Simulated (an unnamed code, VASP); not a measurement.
# Cross-check of K10Al10Si16B18O79 (glassy 46SiO2-26B2O3-14Al2O3-14K2O (mol %)) between VASP and the unnamed code

One calculation is typed for both programs; each brings its own data sets. How far apart do they land? Of the first pair: The structure shown is the start of the unnamed-code relaxation below; VASP solves that cell, so the two are compared at the walk's first step.

Main program and level: unnamed code; plane waves, with VASP 6.6.1 beside it; PBE.

### Step 1. Set-up

The cell holds 133 atoms: 16 Si, 18 B, 10 Al, 10 K and 79 O. Its edges and angles: a = 12.095 Å, b = 12.310 Å, c = 12.171 Å, α = 87.8°, β = 90.9°, γ = 88.4°. As first built, before any earlier steps moved the atoms or strained the cell (in the runner's words): 133 atoms (16 Si, 18 B, 10 Al, 10 K, 79 O) placed at random at 2.32 g/cm^3, melted at 3000 K for 20 ps at fixed volume with the Buckingham and Coulomb pair potential of Guillot and Sator (Geochim. Cosmochim. Acta 71, 1249 (2007)) with the boron terms of Wang et al. (J. Non-Cryst. Solids 498, 294 (2018)). Quenched from 3000 K to 300 K at 50 K/ps and fixed volume, held 10 ps at zero pressure.

### Step 2. The unnamed code: relaxation, PBE

The unnamed code runs on its default PAW (the set named soft_2) files.

The two programs are compared at the cell with which this relaxation starts, whose forces are those of its first step.

Input file input.yaml:

```yaml
crystal:
  lattice:
    - [12.09282, 0.17554, -0.10022]
    - [0.17378, 12.30612, 0.23172]
    - [-0.09922, 0.23172, 12.16823]
  atoms:
    - { symbol: Si, position: [0.07507, 0.34043, 0.60064] }
    - { symbol: Si, position: [0.48014, 0.27331, 0.81466] }
    - { symbol: Si, position: [0.47045, 0.16984, 0.46651] }
    - { symbol: Si, position: [0.15834, 0.2364, 0.14508] }
    - { symbol: Si, position: [0.69514, 0.00396, 0.99371] }
    - { symbol: Si, position: [0.60442, 0.08954, 0.2821] }
    - { symbol: Si, position: [0.48204, 0.52891, 0.45161] }
    - { symbol: Si, position: [0.15691, 0.2918, 0.36419] }
    - { symbol: Si, position: [0.1738, 0.49075, 0.77777] }
    - { symbol: Si, position: [0.14877, 0.08889, 0.63752] }
    - { symbol: Si, position: [0.85556, 0.13559, 0.84468] }
    - { symbol: Si, position: [0.84313, 0.41189, 0.30594] }
    - { symbol: Si, position: [0.12891, 0.73455, 0.19967] }
    - { symbol: Si, position: [0.92591, 0.50667, 0.08815] }
    - { symbol: Si, position: [0.10518, 0.09198, 0.87034] }
    - { symbol: Si, position: [0.2742, 0.89676, 0.32391] }
    - { symbol: B, position: [0.32902, 0.43876, 0.30542] }
    - { symbol: B, position: [0.60183, 0.20186, 0.0868] }
    - { symbol: B, position: [0.07159, 0.02732, 0.07524] }
    - { symbol: B, position: [0.99502, 0.70735, 0.01389] }
    - { symbol: B, position: [0.28156, 0.12735, 0.32401] }
    - { symbol: B, position: [0.93452, 0.7747, 0.3362] }
    - { symbol: B, position: [0.91358, 0.47698, 0.53312] }
    - { symbol: B, position: [0.3748, 0.02669, 0.62519] }
    - { symbol: B, position: [0.57592, 0.55246, 0.83188] }
    - { symbol: B, position: [0.61524, 0.42021, 0.32229] }
    - { symbol: B, position: [0.36611, 0.56619, 0.88785] }
    - { symbol: B, position: [0.10494, 0.96027, 0.45148] }
    - { symbol: B, position: [0.5588, 0.40385, 0.97475] }
    - { symbol: B, position: [0.32768, 0.1313, 0.91473] }
[... 97 atom lines left out ...]
    - { symbol: O, position: [0.47111, 0.35532, 0.91347] }
    - { symbol: O, position: [0.16267, 0.41659, 0.66624] }
    - { symbol: O, position: [0.10232, 0.99779, 0.9694] }
    - { symbol: O, position: [0.86638, 0.84955, 0.27122] }
    - { symbol: O, position: [0.01894, 0.95223, 0.38209] }
    - { symbol: O, position: [0.20426, 0.83755, 0.22781] }
kpoints:
  mp_grid: { grid: [1, 1, 1] }
hamiltonian:
  xc: pbe
scf:
  occupations: { method: fixed }
output:
  forces: true
  eigenvalues: true
  stress: true
relax:
  f_tol: 0.05
  max_steps: 70
```

Started as:

```bash
dft run input.yaml --threads 4 --pin off --max-ram 8192MiB --backend cpu --events-out ev --progress --plain --runs-dir out
```

Numbers of over 12 decimals in the logs are rounded to 6 here.

What it wrote:

```text
Warning: output.stress: scf.convergence.dr2_threshold = 1e-7 eV (the SCF's general default) is looser than the 1.08e-8 eV advised for a printed stress (1e-10 eV for each atom of the cell: 133, of which 108 are counted). What an SCF threshold leaves in a stress goes as its square root, and in the free energy as the threshold itself, and one threshold admits the most on a small cell: [figures from the program's tests c [...]
Engine: dft, x86_64-unknown-linux-gnu
Pseudopotentials: kind: paw
Pseudopotential: Si, paw, valence charge 4, recommended cutoff 420 eV (normal), Si.paw
Pseudopotential: B, paw, valence charge 3, recommended cutoff 420 eV (normal), B.paw
Pseudopotential: Al, paw, valence charge 3, recommended cutoff 420 eV (normal), Al.paw
Pseudopotential: K, paw, valence charge 9, recommended cutoff 420 eV (normal), K.paw
Pseudopotential: O, paw, valence charge 6, recommended cutoff 420 eV (normal), O.paw
Functional definition: PBE
  parameter kappa = 0.804
  parameter beta = 0.066725
  exchange = pbe_x(kappa = kappa, mu = beta*pi^2/3)
  correlation = pbe_c(beta = beta)
Crystal: 133 atoms, lattice volume = 1809.673 Å³
Basis set: ecut = 420 eV, 35417 PW (Γ), exchange–correlation on 162×180×180 points (8 copies of the dense FFT grid, shifted against one another)
Bands: 489, of which v1, the nominal top of the filled ones, is band 356 counted from 1 (355 counted from 0)
Symmetry: 1 space group operations
Space group: P1 (ITA 1), of the structure as read, at distance tolerance 1.2e-4 Å
k-points: 1
Non-local potential: Si, projectors of the file, l = 0: 2, l = 1: 2, l = 2: 2
Non-local potential: B, projectors of the file, l = 0: 2, l = 1: 2, l = 2: 1
Non-local potential: Al, projectors of the file, l = 0: 2, l = 1: 2, l = 2: 1
Non-local potential: K, projectors of the file, l = 0: 3, l = 1: 2, l = 2: 2
Non-local potential: O, projectors of the file, l = 0: 2, l = 1: 2, l = 2: 1
PAW form: soft (Blöchl's): semilocal exchange-correlation on the pseudo side does not see the compensation charge
PAW one-centre angular grid: Si, 110 points (default); XC on 64 Gauss nodes
PAW one-centre angular grid: B, 110 points (default); XC on 64 Gauss nodes
PAW one-centre angular grid: Al, 110 points (default); XC on 64 Gauss nodes
PAW one-centre angular grid: K, 110 points (default); XC on 64 Gauss nodes
PAW one-centre angular grid: O, 110 points (default); XC on 64 Gauss nodes
Initial density: superposition of atomic densities (neutral atoms: chi_scale 0, normalization atom), corrected by the library's trained network
Initial wavefunctions: pseudopotential atomic-orbital guess
Functional: x = pbe(κ = 0.804, μ = 0.219515), c = pbe(β = 0.066725)
SCF iter   1: F=—  HF=-78699.872888 eV  |F-HF|=—  |Δ(HF+E_count)|=         —  Δρ=2.30e-3  dr2=1.52e-1  ethr=1.77e-3  ⟨swp⟩=5.0  Hψ=1767  notcnv=0  defer=131
preconditioner: auto → Resta (q_TF=auto, 2.335 Å⁻¹)  ε∞=3.1  [insulator: Δε(μ)=3.737 eV  Ē_g=16.032 eV  n_scr=392 (ndim 8)  ℏωp=23.0 eV  f_vac=0.170  ε∞_Penn≈3.1]
SCF iter   2: F=—  HF=-78699.870409 eV  |F-HF|=—  |Δ(HF+E_count)|=   2.48e-3  Δρ=1.23e-3  dr2=4.18e-2  ethr=2.13e-5  ⟨swp⟩=3.0  Hψ=798  notcnv=0  defer=131
SCF iter   3: F=—  HF=-78699.876597 eV  |F-HF|=—  |Δ(HF+E_count)|=   6.19e-3  Δρ=7.31e-4  dr2=1.10e-2  ethr=5.87e-6  ⟨swp⟩=3.0  Hψ=637  notcnv=0  defer=131
SCF iter   4: F=—  HF=-78699.874629 eV  |F-HF|=—  |Δ(HF+E_count)|=   1.97e-3  Δρ=1.97e-4  dr2=1.11e-3  ethr=1.54e-6  ⟨swp⟩=2.0  Hψ=639  notcnv=0  defer=131
SCF iter   5: F=—  HF=-78699.874597 eV  |F-HF|=—  |Δ(HF+E_count)|=   3.28e-5  Δρ=1.33e-4  dr2=3.04e-4  ethr=1.55e-7  ⟨swp⟩=2.0  Hψ=764  notcnv=0  defer=131
SCF iter   6: F=-78699.874538 eV  HF=-78699.874561 eV  |F-HF|=2.29e-5  |Δ(HF+E_count)|=   3.59e-5  Δρ=5.29e-5  dr2=5.02e-5  ethr=8.78e-9  ⟨swp⟩=19.0  Hψ=3693  notcnv=0
SCF 1 converged in 6 iterations: F = -78699.874538 eV  dr2 = 5.02e-5
[...]
- { symbol: B, position: [0.366097, 0.567216, 0.888892] }
    - { symbol: B, position: [0.103972, 0.959693, 0.452326] }
    - { symbol: B, position: [0.558418, 0.403419, 0.974508] }
    - { symbol: B, position: [0.328711, 0.129797, 0.915223] }
    - { symbol: B, position: [0.448175, 0.363487, 0.597805] }
    - { symbol: B, position: [0.865208, 0.204908, 0.215750] }
    - { symbol: B, position: [0.116052, 0.401651, 0.987617] }
    - { symbol: B, position: [0.708801, 0.300619, 0.789578] }
    - { symbol: Al, position: [0.973718, 0.654368, 0.787151] }
    - { symbol: Al, position: [0.768863, 0.519881, 0.723136] }
    - { symbol: Al, position: [0.464978, 0.366555, 0.154061] }
    - { symbol: Al, position: [0.396857, 0.119280, 0.139887] }
    - { symbol: Al, position: [0.488088, 0.736597, 0.305505] }
    - { symbol: Al, position: [0.945793, 0.977939, 0.257462] }
    - { symbol: Al, position: [0.923472, 0.664602, 0.559017] }
    - { symbol: Al, position: [0.714679, 0.880947, 0.240754] }
    - { symbol: Al, position: [0.335559, 0.592520, 0.134521] }
    - { symbol: Al, position: [0.787261, 0.317723, 0.014985] }
    - { symbol: K, position: [0.885178, 0.946473, 0.592497] }
    - { symbol: K, position: [0.595101, 0.031238, 0.736512] }
    - { symbol: K, position: [0.461097, 0.736993, 0.649768] }
    - { symbol: K, position: [0.474960, 0.875913, 0.054297] }
    - { symbol: K, position: [0.183359, 0.820375, 0.855729] }
    - { symbol: K, position: [0.182779, 0.594151, 0.440887] }
    - { symbol: K, position: [0.762113, 0.763268, 0.876976] }
    - { symbol: K, position: [0.787108, 0.244369, 0.533795] }
    - { symbol: K, position: [0.654759, 0.605616, 0.104565] }
    - { symbol: K, position: [0.723138, 0.633011, 0.403311] }
    - { symbol: O, position: [0.204199, 0.902854, 0.441234] }
    - { symbol: O, position: [0.323664, 0.595699, 0.987584] }
    - { symbol: O, position: [0.348952, 0.071951, 0.012351] }
    - { symbol: O, position: [0.094164, 0.301716, 0.242274] }
    - { symbol: O, position: [0.414315, 0.162028, 0.846529] }
    - { symbol: O, position: [0.987989, 0.160020, 0.868585] }
    - { symbol: O, position: [0.686935, 0.989301, 0.324191] }
    - { symbol: O, position: [0.611458, 0.242957, 0.789677] }
    - { symbol: O, position: [0.632819, 0.924363, 0.911468] }
    - { symbol: O, position: [0.108607, 0.605647, 0.760007] }
    - { symbol: O, position: [0.918182, 0.641410, 0.065147] }
    - { symbol: O, position: [0.464528, 0.075539, 0.565622] }
    - { symbol: O, position: [0.471532, 0.292712, 0.516454] }
    - { symbol: O, position: [0.303700, 0.522225, 0.805521] }
    - { symbol: O, position: [0.425906, 0.329012, 0.701978] }
    - { symbol: O, position: [0.624425, 0.773579, 0.266308] }
    - { symbol: O, position: [0.811511, 0.050521, 0.939384] }
    - { symbol: O, position: [0.495833, 0.042252, 0.220020] }
    - { symbol: O, position: [0.340213, 0.445255, 0.191143] }
    - { symbol: O, position: [0.820459, 0.109353, 0.721450] }
    - { symbol: O, position: [0.478639, 0.233401, 0.105313] }
    - { symbol: O, position: [0.881410, 0.102211, 0.256295] }
    - { symbol: O, position: [0.029795, 0.728126, 0.294085] }
    - { symbol: O, position: [0.084151, 0.016056, 0.547493] }
[...]
- { symbol: O, position: [0.867663, 0.566714, 0.811669] }
    - { symbol: O, position: [0.730427, 0.381068, 0.717545] }
    - { symbol: O, position: [0.469814, 0.354767, 0.913447] }
    - { symbol: O, position: [0.163865, 0.416200, 0.665608] }
    - { symbol: O, position: [0.102305, 0.996504, 0.968846] }
    - { symbol: O, position: [0.865952, 0.849507, 0.271052] }
    - { symbol: O, position: [0.017919, 0.951857, 0.382050] }
    - { symbol: O, position: [0.205117, 0.836958, 0.228616] }
```

Wall time 57 s (4 threads of AMD EPYC 9R45 (Zen 5), shared host); peak memory 2.8 GiB.

### Step 3. VASP: single point, PBE, start cell, pair 1

The same cell, functional and mesh now go to VASP, with its own data sets.

Lines of VASP's logs that name or quote its potential files are left out.

Input file INCAR:

```
SYSTEM = K10Al10Si16B18O79
PREC = Accurate
ENCUT = 520
EDIFF = 1E-06
NELM = 120
ISMEAR = 0
SIGMA = 0.01
LREAL = Auto
ALGO = Normal
GGA = PE
NBANDS = 449
LORBIT = 11
LWAVE = .FALSE.
LCHARG = .FALSE.
ISIF = 2
LASPH = .TRUE.
GGA_COMPAT = .FALSE.
EFERMI = MIDGAP
```

Input file POSCAR:

```
K10Al10Si16B18O79
1.0
   12.0928200000      0.1755400000     -0.1002200000
    0.1737800000     12.3061200000      0.2317200000
   -0.0992200000      0.2317200000     12.1682300000
Si B Al K O
16 18 10 10 79
Direct
    0.0750723266      0.3404274647      0.6006411694
    0.4801390832      0.2733065348      0.8146615365
    0.4704503668      0.1698437533      0.4665092903
    0.1583429806      0.2364015702      0.1450819192
    0.6951403941      0.0039584675      0.9937065386
    0.6044188897      0.0895434712      0.2820973838
    0.4820376314      0.5289105646      0.4516064091
    0.1569133623      0.2918032698      0.3641868376
    0.1737963021      0.4907531068      0.7777713402
    0.1487666289      0.0888873946      0.6375218421
    0.8555610719      0.1355899526      0.8446771163
    0.8431264705      0.4118930295      0.3059404927
    0.1289079270      0.7345535710      0.1996681850
    0.9259128004      0.5066698449      0.0881467103
    0.1051839423      0.0919835219      0.8703424502
    0.2742039937      0.8967578999      0.3239077486
    0.3290179930      0.4387631991      0.3054186167
    0.6018309201      0.2018622107      0.0868030916
    0.0715894029      0.0273196148      0.0752405394
    0.9950164733      0.7073485610      0.0138897557
    0.2815569119      0.1273509676      0.3240083289
    0.9345239821      0.7746998786      0.3361988175
    0.9135839555      0.4769817606      0.5331205254
    0.3748003790      0.0266890042      0.6251918412
    0.5759229523      0.5524600225      0.8318796540
    0.6152372996      0.4202072139      0.3222891634
    0.3661098290      0.5661898216      0.8878525489
    0.1049400025      0.9602670905      0.4514793028
    0.5587971867      0.4038510032      0.9747532960
    0.3276772159      0.1313020584      0.9147274910
[... 97 atom lines left out ...]
    0.4711131405      0.3553217557      0.9134672669
    0.1626675995      0.4165865451      0.6662407854
    0.1023159040      0.9977889683      0.9693970643
    0.8663798533      0.8495503470      0.2712202829
    0.0189395539      0.9522284579      0.3820890749
    0.2042579625      0.8375471290      0.2278140956
```

Input file KPOINTS:

```
Automatic mesh
0
Gamma
1 1 1
0 0 0
```

Potentials, in the order of the species: Si, B, Al, K_sv and O (PBE family, release 64).

Started as:

```bash
export OMP_NUM_THREADS=3
mpirun -np 1 vasp_gam
```

What it wrote:

```text
[banner, memory and clock lines left out]
running    1 mpi-ranks, on    1 nodes
[...]
Offloading initialized ...    1 GPUs detected
[...]
LDA part: xc-table for (Slater+PW92), standard interpolation
 POSCAR, INCAR and KPOINTS ok, starting setup
[...]
entering main loop
       N       E                     dE             d eps       ncg     rms          rms(c)
DAV:   1     0.704010827178E+04    0.70401E+04   -0.41866E+05   906   0.156E+03
DAV:   2    -0.425978898391E+03   -0.74661E+04   -0.71956E+04  1099   0.410E+02
DAV:   3    -0.108762336328E+04   -0.66164E+03   -0.65631E+03  1076   0.130E+02
DAV:   4    -0.111162227018E+04   -0.23999E+02   -0.23906E+02  1108   0.242E+01
[...]
DAV:  18    -0.984239184762E+03    0.27283E-05   -0.29454E-05  1140   0.918E-03    0.152E-02
DAV:  19    -0.984239182203E+03    0.25593E-05   -0.10578E-05  1044   0.726E-03    0.669E-03
DAV:  20    -0.984239181749E+03    0.45375E-06   -0.65148E-06  1012   0.613E-03
   1 F= -.98423918E+03 E0= -.98423918E+03  d E =0.000000E+00
```

OUTCAR, selected parts (step 3):

```text
  Total       31.3373836     10.2785827      9.8255976      0.4026097      0.3755278     -0.7422036
  in kB       27.7442696      9.1000504      8.6990041      0.3564468      0.3324701     -0.6571033
  external PRESSURE =      15.1811080 kB  Pullay stress =       0.0000000 kB

 POSITION                                       TOTAL-FORCE (eV/Angst)
 -----------------------------------------------------------------------------------
[...]
4.19260      5.58750      2.39490        -0.110452      0.072592     -0.033833
      9.87950      1.65480      8.73010        -0.056365     -0.035824     -0.105481
      5.82600      2.98240      1.29040        -0.149590      0.086597      0.006111
     10.64480      1.45790      3.05680        -0.006576      0.053885     -0.007589
      0.46250      9.03950      3.73470         0.083875     -0.123059     -0.011593
      0.99020      0.34170      6.65380        -0.069145     -0.003733     -0.014269
      6.32360      5.79540      0.82600        -0.056216      0.099529      0.068862
     10.41550      5.67060      5.28660        -0.018481     -0.021619     -0.028918
      2.23760      2.11530      4.64770        -0.318672      0.013350      0.119870
      8.91420     11.56950      1.41400         0.005945     -0.006437      0.048042
     10.94130      9.45110      5.41620        -0.026121      0.000065      0.143126
     11.96520      9.43460     11.08480        -0.037327      0.005904     -0.091737
      2.62420      7.79930      2.59660        -0.015098     -0.133534      0.058902
[...]
-----------------------------------------------------------------------------------
    total drift:                                0.031163     -0.037422     -0.036228

  FREE ENERGIE OF THE ION-ELECTRON SYSTEM (eV)
  ---------------------------------------------------
  free  energy   TOTEN  =      -984.2391817494 eV

  energy  without entropy=     -984.2391817494  energy(sigma->0) =     -984.23918175

[... 3 further parts left out ...]
[key lines of the parts left out:]
E-fermi :   3.0536
```

The run ends at a pressure of 1.52 GPa, with forces up to 0.50 eV/Å.

### Step 4. Differences

Known differences besides the potentials themselves: fixed occupations in the unnamed code, narrow Gaussian smearing in VASP; the cutoff is 420 eV in the unnamed code and 520 eV in VASP (PREC = Accurate, projectors in real space). Total energies have different zeros and are not compared.

Forces on 10 of the 133 atoms, those with the largest forces and the largest differences (eV/Å; atoms numbered as in POSCAR):

```
atom         unnamed x, y, z            VASP x, y, z
 Si1   0.257, -0.206, -0.056   0.286, -0.230, -0.049
Si10   -0.439, -0.003, 0.102    -0.487, 0.014, 0.094
Si11  -0.241, -0.032, -0.064    -0.201, 0.023, 0.004
Si14    -0.051, 0.202, 0.243    -0.021, 0.246, 0.274
 B23   -0.132, -0.037, 0.011  -0.205, -0.087, -0.001
 O74  -0.029, -0.017, -0.020  -0.056, -0.036, -0.105
 O96   0.366, -0.016, -0.137   0.392, -0.020, -0.163
O100    -0.387, 0.108, 0.060    -0.421, 0.106, 0.088
O118    0.296, 0.032, -0.069    0.356, 0.062, -0.076
O124    0.314, -0.105, 0.090    0.371, -0.147, 0.083
```

The forces differ by 25 meV/Å r.m.s., which is 21.7 % of the r.m.s. force of 0.117 eV/Å (both taken over all components).

### Step 5. The unnamed code: relaxation, PBE

This run makes the geometry at which the two programs are then compared.

The structure compared here is the end of the unnamed-code relaxation.

This is the run of step 2 again, met here at its other cell.

(Part 1 of 2 ends here.)

[Lines on the potential files, build, host, timing and source positions are cut from VASP's logs without a mark.]

[Logs are printed without paths, hosts, clocks, repeated set-up lines and the standing remarks that a program may print on its own settings, such as how far it seeks lower states.]

[Hosts, paths, dates, database ids (printed as entryN), source tags and the programs' standing remarks are cut or masked in the printed files.]

[VASP runs that did not converge can be left out without a line of their own.]
